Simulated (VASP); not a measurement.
# Si (Immm) in VASP: notebook

One crystal, Si, is run at these levels: PBE+D3(BJ); tasks: single point.

Everything below comes from runs of VASP 6.6.1. Logs are shortened: lines on timing, memory, paths and dates and some standing lists are left out, and cuts for length are marked.

## 1. The cell of the first run

The structure is orthorhombic, space group Immm (No. 71). Conventional cell: a = 2.619 Å, b = 3.239 Å, c = 3.288 Å, α = 90.00°, β = 90.00°, γ = 90.00°. Around Si (site symmetry mmm) lie 10 Si at 2.62 to 2.65 Å.

This isn't the form of Si at room conditions, which is diamond.

## 2. Single point, PBE+D3(BJ) (strain +0.0150 x Voigt [1, 0, 0, 0, 0, 0], atoms carried along)

INCAR

```
SYSTEM = Si
ALGO     = Normal         ! electronic algorithm
EDIFF    = 1E-6           ! SCF threshold, eV
ENCUT    = 520            ! plane-wave cutoff, eV
GGA      = PE             ! functional
ISIF     = 2              ! what is computed and relaxed
ISMEAR   = 0              ! smearing method
IVDW     = 12             ! dispersion correction
LASPH    = .TRUE.         ! aspherical terms in the spheres
LCHARG   = .FALSE.        ! write CHGCAR
LREAL    = .FALSE.        ! projectors in reciprocal space
LWAVE    = .FALSE.        ! write WAVECAR
NBANDS   = 8              ! bands
NELM     = 100            ! most SCF steps
PREC     = Accurate       ! precision mode
SIGMA    = 0.15           ! smearing width, eV
```

KPOINTS

```
k-points
0
G
  30 30 30
  0 0 0
```

POSCAR

```
Si
1.0
   -1.6438551573      1.6195617313      1.3095711304
    1.6438551573     -1.6195617313      1.3095711304
    1.6438551573      1.6195617313     -1.3095711304
Si
1
Direct
    0.0000000000      0.0000000000      0.0000000000
```

Potentials or basis: VASP PAW PBE potentials, release 64 (Si).

Launch:

```
cat potpaw_PBE.64/Si/POTCAR > POTCAR
mpirun -np 1 vasp_std > vasp.out
```

OUTCAR:

```text
SYSTEM = Si
   EDIFF = 1E-6
   ENCUT = 520
   GGA = PE
   ISIF = 2
   ISMEAR = 0
   IVDW = 12
   LASPH = .TRUE.
   LREAL = .FALSE.
   NELM = 100
   PREC = Accurate
 IVDW          = 12

 ion  position               nearest neighbor table
   1  0.000  0.000  0.000-

  LATTYP: Found a body centered orthorhombic cell.
 ALAT       =     2.6191422608
 B/A-ratio  =     1.2367115414
 C/A-ratio  =     1.2552622146

  Lattice vectors:

 A1 = (  -1.6438551573,   1.6195617313,  -1.3095711304)
 A2 = (  -1.6438551573,  -1.6195617313,   1.3095711304)
 A3 = (   1.6438551573,   1.6195617313,   1.3095711304)

Analysis of symmetry for initial positions (statically):
=====================================================================
 Subroutine PRICEL returns:
 Original cell was already a primitive cell.

 Routine SETGRP: Setting up the symmetry group for a
 body centered orthorhombic supercell.

 Subroutine GETGRP returns: Found  8 space group operations
 (whereof  8 operations were pure point group operations)
 out of a pool of  8 trial point group operations.

The static configuration has the point symmetry D_2h.

Analysis of symmetry for dynamics (positions and initial velocities):
=====================================================================
 Subroutine PRICEL returns:
 Original cell was already a primitive cell.

 Routine SETGRP: Setting up the symmetry group for a
 body centered orthorhombic supercell.

 Subroutine GETGRP returns: Found  8 space group operations
 (whereof  8 operations were pure point group operations)
 out of a pool of  8 trial point group operations.

The dynamic configuration has the point symmetry D_2h.

 Subroutine INISYM returns: Found  8 space group operations
 (whereof  8 operations are pure point group operations),
 and found     1 'primitive' translations

----------------------------------------------------------------------------------------

                                     Primitive cell

  volume of cell :      13.9460

  direct lattice vectors                    reciprocal lattice vectors
    -1.643855157  1.619561731  1.309571130     0.000000000  0.308725497  0.381804385
     1.643855157 -1.619561731  1.309571130     0.304163051  0.000000000  0.381804385
     1.643855157  1.619561731 -1.309571130     0.304163051  0.308725497  0.000000000

  length of vectors
     2.653340635  2.653340635  2.653340635     0.491005113  0.488149311  0.433389656

  position of ions in fractional coordinates (direct lattice)
[... 80 lines left out ...]
   NSW    =      0    number of steps for IOM
   IBRION =     -1    ionic relax: 0-MD 1-quasi-New 2-CG
   NFREE  =      0    steps in history (QN), initial steepest desc. (CG)
   ISIF   =      2    stress and relaxation
   ISYM   =      2    0-nonsym 1-usesym 2-fastsym
   POTIM  = 0.5000    time-step for ionic-motion
   TEBEG  =    0.0;   TEEND  =   0.0 temperature during run
   PSTRESS=    0.0 pullay stress
   NELECT =       4.0000    total number of electrons
   NUPDOWN=      -1.0000    fix difference up-down
   EMIN   =  10.00;   EMAX   =-10.00  energy-range for DOS
   EFERMI =   0.00;   METHOD = LEGACY
   ISMEAR =     0;   SIGMA  =   0.15  broadening in eV -4-tet -1-fermi 0-gaus
   EFERMI_NEDOS =   21; number of points for ismear=-14 and -15
   IALGO  =     38    algorithm
   IMIX   =      4    mixing-type and parameters
     AMIX     =   0.40;   BMIX     =  1.00
     AMIX_MAG =   1.60;   BMIX_MAG =  1.00
  volume/ion in A,a.u.               =      13.95        94.11
  Fermi-wavevector in a.u.,A,eV,Ry     =   1.079638  2.040220 15.859195  1.165618
  Thomas-Fermi vector in A             =   2.215608
   LORBIT       =      0    0 simple, 1 ext, 2 COOP (PROOUT), +10 PAW based schemes
   GGA     = PE    functional components
   LHFCALC =     F    Hartree Fock is set to
   AEXX    =    0.0000 exact exchange contribution
   IVDW    =    12    specifies the selected vdW correction
   LEPSILON=     F    determine dielectric tensor
   LRPA    =     F    only Hartree local field effects (RPA)
 non-spin polarized calculation
 Gauss-broadening in eV      SIGMA  =   0.15
  energy-cutoff  :      520.00
  volume of cell :       13.95
 maximum number of plane-waves:       391
   NGX =  9   NGY =  9   NGZ =  9

 number of electron       4.0000000 magnetization

 Free energy of the ion-electron system (eV)
  ---------------------------------------------------
  ext. energy  EPLUGINS =         0.00000000
  ---------------------------------------------------
  free energy    TOTEN  =        -4.93595193 eV

  energy without entropy =       -4.93140274  energy(sigma->0) =       -4.93367734

 E-fermi :  10.6000     XC(G=0): -11.3318

 val. band max:       10.5982017282   @ k =  -0.2333   0.3667   0.2333
 cond. band min:      10.6002539205   @ k =  -0.2333   0.4667   0.1000
 fundamental gap:      0.0020521922
 Fermi energy:        10.5999824708

 k-point     1 :       0.0000    0.0000    0.0000
  band No.  band energies     occupation
      1      -4.1614      2.00000
      2      20.0481      0.00000
      3      20.6313      0.00000
      4      20.6919      0.00000
      5      23.4490      0.00000
      6      24.7497      0.00000
      7      25.9319      0.00000
      8      26.2128      0.00000
[... 243 lines left out ...]
 k-point    24 :       0.2333    0.0333   -0.0000
  band No.  band energies     occupation
      1      -1.8964      2.00000
      2      14.4089      0.00000
      3      16.3366      0.00000
      4      18.1783      0.00000
      5      19.4952      0.00000
      6      22.1585      0.00000
      7      27.4857      0.00000
      8      28.4333      0.00000

 [... further k-points ...]

------------------------ aborting loop because EDIFF is reached ----------------------------------------

 Edisp (eV)   -0.44554

 E8    (eV) :    -0.1823

  FORCE on cell =-STRESS in cart. coord.  units (eV):
  Direction    XX          YY          ZZ          XY          YZ          ZX
  --------------------------------------------------------------------------------------
  -------------------------------------------------------------------------------------
  Total      -0.20620    -0.05998    -0.12875     0.00000     0.00000     0.00000
  in kB     -23.68961    -6.89110   -14.79123     0.00000     0.00000     0.00000
  external pressure =      -15.12 kB  Pullay stress =        0.00 kB

 VOLUME and BASIS-vectors are now :
 -----------------------------------------------------------------------------
  energy-cutoff  :      520.00
  volume of cell :       13.95
      direct lattice vectors                 reciprocal lattice vectors
    -1.643855157  1.619561731  1.309571130     0.000000000  0.308725497  0.381804385
     1.643855157 -1.619561731  1.309571130     0.304163051  0.000000000  0.381804385
     1.643855157  1.619561731 -1.309571130     0.304163051  0.308725497  0.000000000

 POSITION                                       TOTAL-FORCE (eV/Angst)
 -----------------------------------------------------------------------------------
      0.00000      0.00000      0.00000        -0.000000      0.000000     -0.000000
 -----------------------------------------------------------------------------------
    total drift:                               -0.000000      0.000000      0.000000

  FREE ENERGIE OF THE ION-ELECTRON SYSTEM (eV)
  ---------------------------------------------------
  free  energy   TOTEN  =        -5.3814958042 eV

  energy  without entropy=       -5.3769466187  energy(sigma->0) =       -5.37922121
```

OSZICAR:

```text
N       E                     dE             d eps       ncg     rms          rms(c)
DAV:   1    -0.244596451995E+01   -0.24460E+01   -0.18264E+03 64920   0.383E+02
DAV:   2    -0.494098101114E+01   -0.24950E+01   -0.23776E+01 88632   0.304E+01
DAV:   3    -0.495469315757E+01   -0.13712E-01   -0.13700E-01 68048   0.236E+00
DAV:   4    -0.495470572433E+01   -0.12567E-04   -0.12568E-04 97832   0.769E-02
DAV:   5    -0.495470572595E+01   -0.16170E-08   -0.19024E-08 68656   0.578E-04    0.294E+00
DAV:   6    -0.494286470052E+01    0.11841E-01   -0.35227E-03 68856   0.264E-01    0.163E+00
DAV:   7    -0.493597287249E+01    0.68918E-02   -0.73079E-03 69992   0.380E-01    0.145E-01
DAV:   8    -0.493595156075E+01    0.21312E-04   -0.31967E-05 93776   0.447E-02    0.946E-03
DAV:   9    -0.493595193022E+01   -0.36946E-06   -0.44999E-07 68984   0.371E-03
   1 F= -.53814958E+01 E0= -.53792212E+01  d E =-.454919E-02
```

Run time: 2.1 min. Hardware: 1 thread of AMD EPYC 9R45 (Zen 5), shared host; peak memory 0.41 GiB.

What came out:

| Property | Result |
| --- | --- |
| Free energy | -5.3815 eV |
| Pressure | -1.5 GPa |
| Band gap on the k mesh | none (metal or under the smearing width) |
| Dispersion energy per atom | -0.446 eV |

Stress tensor (GPa, compression positive):
```
-2.37  0.00  0.00
 0.00 -0.69  0.00
 0.00  0.00 -1.48
```

Levels at points of the mesh, in eV from the Fermi level:
```
           k point  band 1  band 2  band 3  band 4  band 5  band 6
(0.00, 0.00, 0.00)  -14.76    9.45   10.03   10.09   12.85   14.15
(0.50, 0.00, 0.00)   -6.41   -5.94    4.71    6.13    6.39    9.21
(0.00, 0.50, 0.00)   -6.48   -6.07    4.94    6.40    6.70    9.46
(0.50, 0.50, 0.00)   -8.62   -7.44    9.34   11.77   11.90   11.93
(0.50, 0.50, 0.50)   -2.66   -2.31   -1.63    1.14    4.51    6.88
```

Caveat: pairwise dispersion overbinds metals, which lowers pressure and volume.

## 3. Single point, PBE+D3(BJ) (strain -0.0450 x Voigt [1, 0, 0, 0, 0, 0], atoms carried along)

INCAR

```
SYSTEM = Si
PREC = Accurate
ENCUT = 520
EDIFF = 1E-7
ISMEAR = 0
SIGMA = 0.15
LREAL = .False.
LASPH = .True.
NELM = 100
ALGO = Normal
ISIF = 2
LWAVE = .False.
LCHARG = .False.
GGA = PE
IVDW = 12
NBANDS = 8
```

KPOINTS

```
Automatic mesh
0
Gamma
  30 30 30
  0 0 0
```

POSCAR

```
Si
1.0
   -1.5466814534      1.6195617313      1.3095711304
    1.5466814534     -1.6195617313      1.3095711304
    1.5466814534      1.6195617313     -1.3095711304
Si
1
Direct
    0.0000000000      0.0000000000      0.0000000000
```

Potentials or basis: VASP PAW PBE potentials, release 64 (Si).

Launch:

```
cat potpaw_PBE.64/Si/POTCAR > POTCAR
mpirun -np 1 vasp_std > vasp.out
```

Wall time 2.5 min (1 thread of AMD EPYC 9R45 (Zen 5), shared host); peak memory 0.39 GiB.

The run converged. Its results:

- Free energy: -5.3671 eV
- Pressure: 5.2 GPa
- Band gap on the k mesh: none (metal or under the smearing width)
- Dispersion energy per atom: -0.474 eV

Stress tensor (GPa, compression positive):
```
8.46 0.00 0.00
0.00 3.31 0.00
0.00 0.00 3.68
```

Levels at points of the mesh, in eV from the Fermi level:
| k point | band 1 | band 2 | band 3 | band 4 | band 5 | band 6 |
| --- | --- | --- | --- | --- | --- | --- |
| (0.00, 0.00, 0.00) | -15.34 | 10.04 | 11.08 | 11.23 | 13.63 | 14.68 |
| (0.50, 0.00, 0.00) | -6.98 | -6.51 | 5.62 | 6.86 | 7.66 | 10.24 |
| (0.00, 0.50, 0.00) | -6.75 | -6.08 | 4.85 | 5.96 | 6.59 | 9.50 |
| (0.50, 0.50, 0.00) | -8.61 | -7.79 | 9.31 | 11.28 | 12.10 | 12.24 |
| (0.50, 0.50, 0.50) | -2.93 | -1.74 | -1.11 | 1.17 | 3.92 | 6.46 |

Caveat: pairwise dispersion overbinds metals, which lowers pressure and volume.
